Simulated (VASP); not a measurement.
# EuMg (Pm-3m) in VASP: single point with LDA

Aim: the single point of EuMg with LDA.

Program: VASP 6.6.1. These are calculated values, not measurements. Logs are shortened: lines on timing, memory, paths and dates and some standing lists are left out, and cuts for length are marked.

## Step 1: The cell of the first run

Symmetry: Pm-3m, No. 221, cubic system. The conventional cell has a = 4.041 Å, b = 4.041 Å, c = 4.041 Å, α = 90.00°, β = 90.00°, γ = 90.00°. Within 4.6 Å of Eu (site symmetry m-3m) lie 8 Mg at 3.50 Å and 6 Eu at 4.04 Å. Within 4.6 Å of Mg (site symmetry m-3m) lie 8 Eu at 3.50 Å and 6 Mg at 4.04 Å.

## Step 2: Single point, LDA, collinear spin, ferromagnetic start

File INCAR:

```
PREC = Accurate ; ENCUT = 520
EDIFF = 1E-6 ; ISMEAR = -1
SIGMA = 0.05 ; LREAL = False
LASPH = True ; NELM = 150
ALGO = Normal ; ISIF = 2
LWAVE = False ; LCHARG = True
ISPIN = 2 ; MAGMOM = 6.9 0
LORBIT = 11 ; LMAXMIX = 6
GGA = CA ; LELF = True
LVHAR = True ; NBANDS = 20
```

File KPOINTS:

```
Automatic mesh
0
Gamma
  8 8 8
```

File POSCAR:

```
EuMg
1.0
    4.0413327600      0.0000000000      0.0000000000
    0.0000000000      4.0413327600      0.0000000000
    0.0000000000      0.0000000000      4.0413327600
Eu Mg
1 1
Direct
    0.5000000000      0.5000000000      0.5000000000
    0.0000000000      0.0000000000      0.0000000000
```

Potentials or basis: VASP PAW PBE potentials, release 64 (Eu, Mg).

Started as:

```console
> cat potpaw_PBE.64/Eu/POTCAR potpaw_PBE.64/Mg/POTCAR > POTCAR
> mpirun -np 1 vasp_std > vasp.out
```

OUTCAR:

```text
PREC = Accurate
   ENCUT = 520
   EDIFF = 1E-6
   ISMEAR = -1
   LREAL = False
   LASPH = True
   NELM = 150
   ISIF = 2
   ISPIN = 2
   LORBIT = 11
   GGA = CA

 ion  position               nearest neighbor table
   1  0.500  0.500  0.500-   2 3.50   2 3.50   2 3.50   2 3.50   2 3.50   2 3.50   2 3.50   2 3.50

   2  0.000  0.000  0.000-   1 3.50   1 3.50   1 3.50   1 3.50   1 3.50   1 3.50   1 3.50   1 3.50

  LATTYP: Found a simple cubic cell.
 ALAT       =     4.0413327600

  Lattice vectors:

 A1 = (   4.0413327600,   0.0000000000,   0.0000000000)
 A2 = (   0.0000000000,   4.0413327600,   0.0000000000)
 A3 = (   0.0000000000,   0.0000000000,   4.0413327600)

Analysis of symmetry for initial positions (statically):
=====================================================================
 Subroutine PRICEL returns:
 Original cell was already a primitive cell.

 Routine SETGRP: Setting up the symmetry group for a
 simple cubic supercell.

 Subroutine GETGRP returns: Found 48 space group operations
 (whereof 48 operations were pure point group operations)
 out of a pool of 48 trial point group operations.

The static configuration has the point symmetry O_h .

Analysis of symmetry for dynamics (positions and initial velocities):
=====================================================================
 Subroutine PRICEL returns:
 Original cell was already a primitive cell.

 Routine SETGRP: Setting up the symmetry group for a
 simple cubic supercell.

 Subroutine GETGRP returns: Found 48 space group operations
 (whereof 48 operations were pure point group operations)
 out of a pool of 48 trial point group operations.

The dynamic configuration has the point symmetry O_h .

Analysis of structural, dynamic, and magnetic symmetry:
=====================================================================
 Subroutine PRICEL returns:
 Original cell was already a primitive cell.

 Routine SETGRP: Setting up the symmetry group for a
 simple cubic supercell.

 Subroutine GETGRP returns: Found 48 space group operations
 (whereof 48 operations were pure point group operations)
 out of a pool of 48 trial point group operations.

The overall configuration has the point symmetry O_h .

 Subroutine INISYM returns: Found 48 space group operations
 (whereof 48 operations are pure point group operations),
 and found     1 'primitive' translations

[... 115 lines left out ...]
  volume/ion in A,a.u.               =      33.00       222.71
  Fermi-wavevector in a.u.,A,eV,Ry     =   1.080940  2.042680 15.897460  1.168430
  Thomas-Fermi vector in A             =   2.216943
   LORBIT       =     11    0 simple, 1 ext, 2 COOP (PROOUT), +10 PAW based schemes
   GGA     = CA    functional components
   LHFCALC =     F    Hartree Fock is set to
   AEXX    =    0.0000 exact exchange contribution
   IVDW    =     0    specifies the selected vdW correction
   LEPSILON=     F    determine dielectric tensor
   LRPA    =     F    only Hartree local field effects (RPA)
 spin polarized calculation
  energy-cutoff  :      520.00
  volume of cell :       66.00
 maximum number of plane-waves:      1800
   NGX = 15   NGY = 15   NGZ = 15

 number of electron      18.9999999 magnetization       7.1731125

 Free energy of the ion-electron system (eV)
  ---------------------------------------------------
  ext. energy  EPLUGINS =         0.00000000
  ---------------------------------------------------
  free energy    TOTEN  =       -13.30272367 eV

  energy without entropy =      -13.28115026  energy(sigma->0) =      -13.29193696

 E-fermi :   1.8504     XC(G=0):  -8.9086

 val. band max:        1.8364622256   @ k =   0.2500   0.2500   0.1250
 cond. band min:       1.8621649649   @ k =   0.0000   0.0000   0.0000
 fundamental gap:      0.0257027393
 Fermi energy:         1.8504359174

 spin component 1

 k-point     1 :       0.0000    0.0000    0.0000
  band No.  band energies     occupation
      1     -39.3888      1.00000
      2     -18.2296      1.00000
      3     -18.2296      1.00000
      4     -18.2296      1.00000
      5      -3.3647      1.00000
      6       1.4876      0.99930
[... 541 lines left out ...]
     19       6.9010      0.00000
     20       7.3107      0.00000

 [... further k-points ...]

 spin component 2

 k-point     1 :       0.0000    0.0000    0.0000
  band No.  band energies     occupation
      1     -36.5780      1.00000
      2     -16.1105      1.00000
      3     -16.1105      1.00000
      4     -16.1105      1.00000
      5      -3.0498      1.00000
      6       2.4774      0.00000
[... 541 lines left out ...]
     19       8.0315      0.00000
     20       8.2529      0.00000

 [... further k-points ...]

------------------------ aborting loop because EDIFF is reached ----------------------------------------

  FORCE on cell =-STRESS in cart. coord.  units (eV):
  Direction    XX          YY          ZZ          XY          YZ          ZX
  --------------------------------------------------------------------------------------
  -------------------------------------------------------------------------------------
  Total       -1.2450793     -1.2450793     -1.2450793     -0.0000000      0.0000000      0.0000000
  in kB      -30.2227353    -30.2227353    -30.2227353     -0.0000000      0.0000000      0.0000000
  external PRESSURE =     -30.2227353 kB  Pullay stress =       0.0000000 kB

 VOLUME and BASIS-vectors are now :
 -----------------------------------------------------------------------------
  energy-cutoff  :      520.00
  volume of cell :       66.00
      direct lattice vectors                 reciprocal lattice vectors
     4.041332760  0.000000000  0.000000000     0.247443123  0.000000000  0.000000000
     0.000000000  4.041332760  0.000000000     0.000000000  0.247443123  0.000000000
     0.000000000  0.000000000  4.041332760     0.000000000  0.000000000  0.247443123

 POSITION                                       TOTAL-FORCE (eV/Angst)
 -----------------------------------------------------------------------------------
      2.02067      2.02067      2.02067         0.000000      0.000000      0.000000
      0.00000      0.00000      0.00000         0.000000      0.000000      0.000000
 -----------------------------------------------------------------------------------
    total drift:                                0.000000      0.000000      0.000000

  FREE ENERGIE OF THE ION-ELECTRON SYSTEM (eV)
  ---------------------------------------------------
  free  energy   TOTEN  =       -13.3027236666 eV

  energy  without entropy=      -13.2811502615  energy(sigma->0) =      -13.29193696

 total charge

# of ion       s       p       d       f       tot
--------------------------------------------------
    1        2.062   5.663   0.317   6.632  14.674
    2        0.248   0.106   0.006   0.000   0.359
--------------------------------------------------
tot          2.310   5.769   0.323   6.632  15.033

 magnetization (x)

# of ion       s       p       d       f       tot
--------------------------------------------------
    1       -0.000  -0.079   0.093   6.625   6.638
    2       -0.005   0.010   0.002   0.000   0.006
--------------------------------------------------
tot         -0.005  -0.070   0.095   6.625   6.644
```

stdout:

```text
POSCAR found type information on POSCAR EuMg
 POSCAR found :  2 types and       2 ions
 scaLAPACK will be used
 -----------------------------------------------------------------------------
|                                                                             |
|                                                                             |
|     You enforced a specific xc type in the INCAR file but a different       |
|     I HOPE YOU KNOW WHAT YOU ARE DOING!                                     |
|                                                                             |
 -----------------------------------------------------------------------------

 LDA part: xc-table for (Slater(with rela. corr.)+CA(PZ))
 , standard interpolation
 POSCAR, INCAR and KPOINTS ok, starting setup
 FFT: planning ... GRIDC
 FFT: planning ... GRID_SOFT
 FFT: planning ... GRID
 WAVECAR not read
 entering main loop
```

It took 91 s on 1 thread of Intel Xeon Platinum 8375C at 2.90GHz (Ice Lake), shared host; peak memory 0.22 GiB.

What came out:

* Free energy: -13.3027 eV
* Pressure: -3.0 GPa
* Net moment: 7.17 μB per cell
* Site moments: Eu +6.64; Mg +0.01 μB
* Valence electrons inside the program's atomic spheres: Eu 14.67; Mg 0.36

Caveat: the PAW data sets were made with another functional, which shifts forces and pressure a little; spin-orbit coupling is left out, which moves the levels of the heavy elements; without U or exact exchange the f levels are misplaced, which can shift volumes.
